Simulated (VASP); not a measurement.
# Si15C15Cl (a cell with a defect) in VASP: electric field gradients with PBE

Aim: the electric field gradients of Si15C15Cl (a cell with a defect) with PBE.

Program: VASP 6.6.1. These are calculated values, not measurements. Logs are shortened: lines on timing, memory, paths and dates and some standing lists are left out, and cuts for length are marked.

### Step 1. The cell of the first run

The cell holds a defect, 31 atoms: a = 6.188 Å, b = 6.188 Å, c = 10.129 Å, α = 90.00°, β = 90.00°, γ = 120.00°.

### Step 2. Electric field gradients, PBE, collinear spin

INCAR

```
SYSTEM = Si15C15Cl
ALGO = Normal
EDIFF = 1E-8
ENCUT = 520
GGA = PE
GGA_COMPAT = .FALSE.
ISIF = 2
ISMEAR = -1
ISPIN = 2
KPAR = 2
LASPH = .TRUE.
LCHARG = .FALSE.
LEFG = .TRUE.
LORBIT = 11
LREAL = .FALSE.
LWAVE = .FALSE.
MAGMOM = 0 0 0 0 0.01 0 0 0 0 0 0 0.02 0.01 0 0 0.01 0.44 0.05 0.02 0.01 0.41 0.05 0.01 0.02 0.01 0.01 0.13 0.01 0.4 0.05 0.09
NBANDS = 88
NCORE = 2
NELECT = 125.0
NELM = 200
NUPDOWN = 3.0
PREC = Accurate
SIGMA = 0.01
```

KPOINTS

```
Automatic mesh
0
Gamma
  2 2 2
  0.5 0.5 0.5
```

POSCAR

```
Si15C15Cl
1.0
    6.1879230256      0.0000000581      0.0000000000
   -3.0939615631      5.3588985078      0.0000000000
    0.0000000000      0.0000000000     10.1287833594
Si C Cl
15 15 1
Direct
    0.3372793668      0.1651850438      0.9405449042
    0.0046056143      0.0022799435      0.7170712845
   -0.0048922528     -0.0061808457      0.1863325605
    0.3329481633      0.6635727975      0.9389322428
    0.1854095871      0.8135949824      0.4284700010
    0.0047162289      0.4973825323      0.6907330870
   -0.0063380002      0.4958480733      0.1874609206
    0.8309173872      0.1637960046      0.9410080620
    0.6650514691      0.3301842449      0.4338849228
    0.4998249431     -0.0051113948      0.6895997370
    0.4980000148     -0.0006070738      0.1848559543
    0.8303695172      0.6596804953      0.9414347968
    0.6330827615      0.8160707977      0.4289224585
    0.4963115718      0.4981729974      0.6903216862
    0.4975256861      0.4961302534      0.1872452293
    0.3417894106      0.1670380682      0.7521235551
    0.1612164971      0.3294320493      0.2318072617
   -0.0014168182     -0.0043314827     -0.0020242964
    0.3349299150      0.6640802446      0.7516509061
    0.1640235169      0.8307496270      0.2485064542
   -0.0169121779      0.5153777535      0.5088606536
   -0.0014124378      0.4975915196     -0.0002258237
    0.8327186845      0.1649400633      0.7519658334
    0.6620535014      0.3308841270      0.2494128949
    0.5020920740      0.0016356509      0.5023983697
    0.4984761244     -0.0034259011      0.0007740964
    0.8336871469      0.6609889397      0.7485762408
    0.6611170660      0.8306792634      0.2473609891
    0.5385735764      0.5204184056      0.5079434726
    0.4986901508      0.4977986093     -0.0000730198
    0.0477507380      0.0820832827      0.4915624610
```

Potentials or basis: VASP PAW PBE potentials, release 64 (Si, C, Cl).

On the command line:

```bash
$ cat potpaw_PBE.64/Si/POTCAR potpaw_PBE.64/C/POTCAR potpaw_PBE.64/Cl/POTCAR > POTCAR
$ mpirun -np 4 vasp_std > vasp.out
```

OUTCAR:

```text
SYSTEM = Si15C15Cl
   EDIFF = 1E-8
   ENCUT = 520
   GGA = PE
   ISIF = 2
   ISMEAR = -1
   ISPIN = 2
   LASPH = .TRUE.
   LORBIT = 11
   LREAL = .FALSE.
   NELECT = 125.0
   NELM = 200
   NUPDOWN = 3.0
   PREC = Accurate

 ion  position               nearest neighbor table
   1  0.337  0.165  0.941-  26 1.87  30 1.88  18 1.91  16 1.91   2 2.88  11 3.03  12 3.06   8 3.06
                            15 3.06   4 3.09   3 3.09   4 3.10  14 3.10  10 3.11   8 3.13  12 3.13
   2  0.005  0.002  0.717-  23 1.83  16 1.84  27 1.86  31 2.32   1 2.88   8 2.89  12 2.92  14 3.07
                             6 3.07  10 3.10  10 3.11   6 3.14  14 3.14
   3  0.995  0.994  0.186-  17 1.86  20 1.89  28 1.89  18 1.91  12 3.06   8 3.06   7 3.08  15 3.08
                             1 3.09  11 3.09  11 3.09  15 3.11   7 3.11  13 3.13
   4  0.333  0.664  0.939-  30 1.88  26 1.89  22 1.89  19 1.90   6 3.07  11 3.07  14 3.07  15 3.08
                            10 3.09   8 3.09  12 3.09   1 3.09   1 3.10  12 3.10   8 3.10   7 3.11
   5  0.185  0.814  0.428-  21 1.82  20 1.83  25 1.86  31 2.30  13 2.76   7 2.98  11 2.99   9 3.09
                             9 3.11  10 3.14
   6  0.005  0.497  0.691-  21 1.85  19 1.87  27 1.89  23 1.89  14 3.04   4 3.07  10 3.07   2 3.07
                             8 3.10  12 3.12  10 3.12   2 3.14  14 3.15
   7  0.994  0.496  0.187-  17 1.85  24 1.88  20 1.90  22 1.90   5 2.98  12 3.05   9 3.05   8 3.07
                            11 3.07  15 3.07   3 3.08   4 3.11   3 3.11  15 3.12  11 3.12
   8  0.831  0.164  0.941-  26 1.88  22 1.89  18 1.89  23 1.91   2 2.89  11 3.05   1 3.06   3 3.06
                             7 3.07  12 3.07   4 3.09   4 3.10   6 3.10  10 3.10  12 3.12   1 3.13
   9  0.665  0.330  0.434-  29 1.87  24 1.87  21 1.87  25 1.89   7 3.05  15 3.07  11 3.08  13 3.09
                             5 3.09  13 3.11   5 3.11
  10  0.500  0.995  0.690-  16 1.88  19 1.88  23 1.89  25 1.90  14 3.06   6 3.07   4 3.09   2 3.10
                             8 3.10   1 3.11   2 3.11   6 3.12  14 3.13  13 3.13   5 3.14
  11  0.498  0.999  0.185-  26 1.86  28 1.89  24 1.89  20 1.90   5 2.99  13 3.01   1 3.03   8 3.05
                             7 3.07   4 3.07  15 3.08   9 3.08   3 3.09   3 3.09  15 3.11   7 3.12
  12  0.830  0.660  0.941-  22 1.87  30 1.87  18 1.89  27 1.95   2 2.92   7 3.05   1 3.06   3 3.06
[... 9 lines left out ...]
  18  0.999  0.996  0.998-  12 1.89   8 1.89   1 1.91   3 1.91
  19  0.335  0.664  0.752-  14 1.86   6 1.87  10 1.88   4 1.90
  20  0.164  0.831  0.249-   5 1.83   3 1.89   7 1.90  11 1.90
  21  0.983  0.515  0.509-   5 1.82   6 1.85   9 1.87
  22  0.999  0.498  1.000-  12 1.87   8 1.89   4 1.89   7 1.90
  23  0.833  0.165  0.752-   2 1.83   6 1.89  10 1.89   8 1.91
  24  0.662  0.331  0.249-   9 1.87  15 1.88   7 1.88  11 1.89
  25  0.502  0.002  0.502-  13 1.86   5 1.86   9 1.89  10 1.90
  26  0.498  0.997  0.001-  11 1.86   1 1.87   8 1.88   4 1.89
  27  0.834  0.661  0.749-   2 1.86   6 1.89  14 1.90  12 1.95
  28  0.661  0.831  0.247-  13 1.85  11 1.89  15 1.89   3 1.89
  29  0.539  0.520  0.508-  13 1.81  14 1.86   9 1.87
  30  0.499  0.498  1.000-  12 1.87   4 1.88   1 1.88  15 1.90
  31  0.048  0.082  0.492-   5 2.30   2 2.32  13 2.34

  LATTYP: Found a hexagonal cell.
 ALAT       =     6.1879230256
 C/A-ratio  =     1.6368631797

  Lattice vectors:

 A1 = (   6.1879230256,   0.0000000581,   0.0000000000)
 A2 = (  -3.0939615631,   5.3588985078,   0.0000000000)
 A3 = (   0.0000000000,   0.0000000000,  10.1287833594)

Analysis of symmetry for initial positions (statically):
=====================================================================
 Subroutine PRICEL returns:
 Original cell was already a primitive cell.

 Routine SETGRP: Setting up the symmetry group for a
 hexagonal supercell.

 Subroutine GETGRP returns: Found  1 space group operations
 (whereof  1 operations were pure point group operations)
 out of a pool of 24 trial point group operations.

The static configuration has the point symmetry C_1 .

Analysis of symmetry for dynamics (positions and initial velocities):
=====================================================================
 Subroutine PRICEL returns:
 Original cell was already a primitive cell.

 Routine SETGRP: Setting up the symmetry group for a
 hexagonal supercell.

 Subroutine GETGRP returns: Found  1 space group operations
 (whereof  1 operations were pure point group operations)
 out of a pool of 24 trial point group operations.

The dynamic configuration has the point symmetry C_1 .

Analysis of structural, dynamic, and magnetic symmetry:
[... 209 lines left out ...]
 Fermi energy:         8.2864036311

 spin component 1

 k-point     1 :       0.2500    0.2500    0.2500
  band No.  band energies     occupation
      1      -9.9564      1.00000
      2      -6.6623      1.00000
      3      -6.1324      1.00000
      4      -5.7680      1.00000
      5      -5.5946      1.00000
      6      -5.2526      1.00000
[... 913 lines left out ...]
     73      12.2830      0.00000
     74      12.6217      0.00000
 Fermi energy:         7.4287420750

 spin component 2

 k-point     1 :       0.2500    0.2500    0.2500
  band No.  band energies     occupation
      1      -9.8584      1.00000
      2      -6.5847      1.00000
      3      -6.0324      1.00000
      4      -5.6392      1.00000
      5      -5.5229      1.00000
      6      -5.1585      1.00000
[... 913 lines left out ...]
     73      12.5027      0.00000
     74      12.7273      0.00000
 [bands above 74 left out]

------------------------ aborting loop because EDIFF is reached ----------------------------------------

  FORCE on cell =-STRESS in cart. coord.  units (eV):
  Direction    XX          YY          ZZ          XY          YZ          ZX
  --------------------------------------------------------------------------------------
  -------------------------------------------------------------------------------------
  Total      -10.0894580    -16.9081419    -11.7904725     -1.5259731      1.3759622      0.4372054
  in kB      -48.1283195    -80.6545268    -56.2424294     -7.2791346      6.5635585      2.0855392
  external PRESSURE =     -61.6750919 kB  Pullay stress =       0.0000000 kB

 VOLUME and BASIS-vectors are now :
 -----------------------------------------------------------------------------
  energy-cutoff  :      520.00
  volume of cell :      335.88
      direct lattice vectors                 reciprocal lattice vectors
     6.187923026  0.000000058  0.000000000     0.161605112  0.093302757  0.000000000
    -3.093961563  5.358898508  0.000000000    -0.000000002  0.186605511  0.000000000
     0.000000000  0.000000000 10.128783359     0.000000000  0.000000000  0.098728541

 POSITION                                       TOTAL-FORCE (eV/Angst)
 -----------------------------------------------------------------------------------
      1.57598      0.88521      9.52658        -0.155675      0.016176      0.092355
      0.02145      0.01222      7.26306         0.124509     -0.288036      0.256825
      3.08281      5.32578      1.88732        -0.002707      0.181619     -0.010533
      0.00719      3.55602      9.51024        -0.111914      0.004207      0.032941
     -1.36993      4.35997      4.33988         0.209740     -0.259432      0.106328
     -1.50970      2.66542      6.99629        -0.012124      0.021382      0.081154
[... 23 lines left out ...]
      1.54569      2.66765     10.12804         0.085930     -0.043090      0.022036
      0.04152      0.43988      4.97893        -0.232418     -0.209426     -0.126263
 -----------------------------------------------------------------------------------
    total drift:                                0.000110     -0.000391     -0.003339

  FREE ENERGIE OF THE ION-ELECTRON SYSTEM (eV)
  ---------------------------------------------------
  free  energy   TOTEN  =      -238.7618994149 eV

  energy  without entropy=     -238.7601734768  energy(sigma->0) =     -238.76103645

 Electric field gradients (V/A^2)
---------------------------------------------------------------------
 ion       V_xx      V_yy      V_zz      V_xy      V_xz      V_yz
---------------------------------------------------------------------
   1      -2.815    -6.272     9.087     6.145    -1.639     0.179
   2     -66.491   -56.374   122.865     1.919     0.483    -6.851
   3       5.276   -12.884     7.607     1.076    -0.321    -0.628
   4      -1.719     0.697     1.023     2.188    -0.650     0.392
   5      52.279    -6.029   -46.250   -65.887   -34.576    34.282
   6      -1.991     2.598    -0.607    -3.361    -9.713     3.448
[... 23 lines left out ...]
  30      -1.525    -0.978     2.503     0.852    -1.459    -0.147
  31       9.468   -20.248    10.780    -0.935    -0.520    23.389
---------------------------------------------------------------------

 Electric field gradients after diagonalization (V/A^2)
 (convention: |V_zz| > |V_xx| > |V_yy|)
----------------------------------------------------------------------
 ion       V_xx      V_yy      V_zz     asymmetry (V_yy - V_xx)/ V_zz
----------------------------------------------------------------------
   1       9.342     1.650   -10.992       0.700
   2     -66.858   -56.269   123.127       0.086
   3       7.680     5.285   -12.965       0.185
   4       1.988     1.161    -3.149       0.263
   5     -66.039   -43.762   109.800       0.203
   6     -11.038    -0.111    11.149       0.980
[... 23 lines left out ...]
  30      -2.414    -0.604     3.018       0.600
  31      23.392     9.417   -32.809       0.426
----------------------------------------------------------------------

           NMR quadrupolar parameters

 Cq : quadrupolar parameter    Cq=e*Q*V_zz/h
 eta: asymmetry parameters     (V_yy - V_xx)/ V_zz
 Q  : nuclear electric quadrupole moment in mb (millibarn)
----------------------------------------------------------------------
 ion       Cq(MHz)       eta       Q (mb)
----------------------------------------------------------------------
   1      -0.027       0.700       1.000
   2       0.298       0.086       1.000
   3      -0.031       0.185       1.000
   4      -0.008       0.263       1.000
   5       0.265       0.203       1.000
   6       0.027       0.980       1.000
[... 23 lines left out ...]
  30       0.007       0.600       1.000
  31      -0.079       0.426       1.000
----------------------------------------------------------------------

 total charge

# of ion       s       p       d       tot
------------------------------------------
    1        0.702   0.948   0.000   1.651
    2        0.736   0.897   0.000   1.632
    3        0.704   0.945   0.000   1.649
    4        0.702   0.947   0.000   1.649
    5        0.730   0.915   0.000   1.645
    6        0.703   0.959   0.000   1.663
[... 23 lines left out ...]
   30        0.841   1.686   0.000   2.527
   31        1.620   3.470   0.000   5.090
--------------------------------------------------
tot         24.944  42.591   0.000  67.535

 magnetization (x)

# of ion       s       p       d       tot
------------------------------------------
    1       -0.000   0.000   0.000   0.000
    2        0.000   0.005   0.000   0.005
    3       -0.003   0.001   0.000  -0.002
    4       -0.001   0.001   0.000   0.000
    5        0.001   0.016   0.000   0.018
    6       -0.003  -0.004   0.000  -0.006
[... 23 lines left out ...]
   30        0.003   0.037   0.000   0.040
   31        0.007   0.062   0.000   0.068
--------------------------------------------------
tot          0.094   1.402   0.000   1.497
```

Run time: 6.5 min. Hardware: 4 MPI ranks of Intel Xeon Platinum 8259CL at 2.50GHz (Skylake/Cascade Lake), shared host; peak memory 0.51 GiB.

Results:

```yaml
Free_energy: -238.7619 eV
Largest_force: 0.413 eV/Å
Net_moment: 3.00 μB per cell
Site_moments: Si +0.00, +0.01, -0.00, +0.02, -0.01, +0.03 (each value once); C +0.01, +0.37, +0.04, +0.35, +0.02, +0.10, +0.34 (each value once); Cl +0.07 μB
Largest_electric_field_gradient_by_atom: Si -11.0, +123.1, -13.0, -3.1, +109.8, +11.1, -15.1, +10.6, -18.5, +9.0, -9.7, +26.0, +110.8, +16.4, -12.5; C -2.7, +38.1, +4.7, -1.4, +3.2, +36.3, +3.0, -2.1, +2.5, -6.2, +1.4, +10.0, -3.9, +37.0 (each value once); Cl -32.8 V/Å²
Valence_electrons_inside_the_program's_atomic_spheres: Si 1.65, 1.63, 1.66, 1.67, 1.64 (each value once); C 2.54, 2.44, 2.51, 2.53, 2.52, 2.50, 2.45 (each value once); Cl 5.09
```

Forces on the atoms (eV/Å):
```
Si  -0.156  0.016  0.092
Si   0.125 -0.288  0.257
Si  -0.003  0.182 -0.011
Si  -0.112  0.004  0.033
Si   0.210 -0.259  0.106
Si  -0.012  0.021  0.081
Si   0.002  0.001  0.005
Si  -0.040  0.104 -0.009
Si   0.090  0.146  0.128
Si   0.134 -0.055  0.170
Si  -0.087  0.134  0.090
Si  -0.007  0.085 -0.204
Si  -0.298 -0.006 -0.203
Si   0.326  0.125  0.021
Si  -0.115 -0.095  0.055
C   -0.298 -0.048 -0.076
C    0.157 -0.101 -0.320
C    0.075 -0.030  0.020
C   -0.170  0.085 -0.093
C    0.084 -0.089 -0.055
C   -0.231  0.306 -0.153
C    0.063 -0.062  0.033
C   -0.133  0.077 -0.033
C    0.128 -0.094 -0.087
C    0.059 -0.171 -0.276
C    0.077 -0.042 -0.058
C   -0.146  0.338  0.168
C    0.188 -0.043  0.230
C    0.236  0.014  0.192
C    0.086 -0.043  0.022
Cl  -0.232 -0.209 -0.126
```

Electric field gradients, principal values (V/Å²):
```
 atom    least   middle  greatest (by size)
 1 Si    1.650    9.342             -10.992
 2 Si  -56.269  -66.858             123.127
 3 Si    5.285    7.680             -12.965
 4 Si    1.161    1.988              -3.149
 5 Si  -43.762  -66.039             109.800
 6 Si   -0.111  -11.038              11.149
 7 Si    4.253   10.829             -15.082
 8 Si   -4.007   -6.554              10.562
 9 Si    6.413   12.101             -18.514
10 Si   -0.307   -8.702               9.009
11 Si    2.035    7.647              -9.682
12 Si   -8.446  -17.592              26.038
13 Si  -43.890  -66.916             110.806
14 Si   -2.879  -13.556              16.435
15 Si    2.599    9.943             -12.541
 16 C    0.939    1.787              -2.726
 17 C  -17.649  -20.495              38.143
 18 C   -1.159   -3.589               4.748
 19 C    0.576    0.821              -1.398
 20 C   -1.021   -2.200               3.221
 21 C  -15.832  -20.438              36.270
 22 C   -0.681   -2.285               2.966
 23 C    0.696    1.378              -2.074
 24 C   -0.196   -2.282               2.478
 25 C    1.294    4.913              -6.206
 26 C   -0.043   -1.406               1.448
 27 C   -1.094   -8.955              10.048
 28 C    0.023    3.885              -3.909
 29 C  -16.803  -20.179              36.983
 30 C   -0.604   -2.414               3.018
31 Cl    9.417   23.392             -32.809
```

Caveat: the k points lie up to 0.59 Å⁻¹ apart; the cell carries a net charge on a neutralising background, which shifts energy and pressure; the cell is charged against a uniform background, so pressure and absolute levels hang on convention; the moment is held away from its start; without QUAD_EFG the Cq values of the log hold for a quadrupole moment of 1 mb, not for the nuclei; the total moment is fixed, so each spin has its own Fermi level and the state may be an excited one.
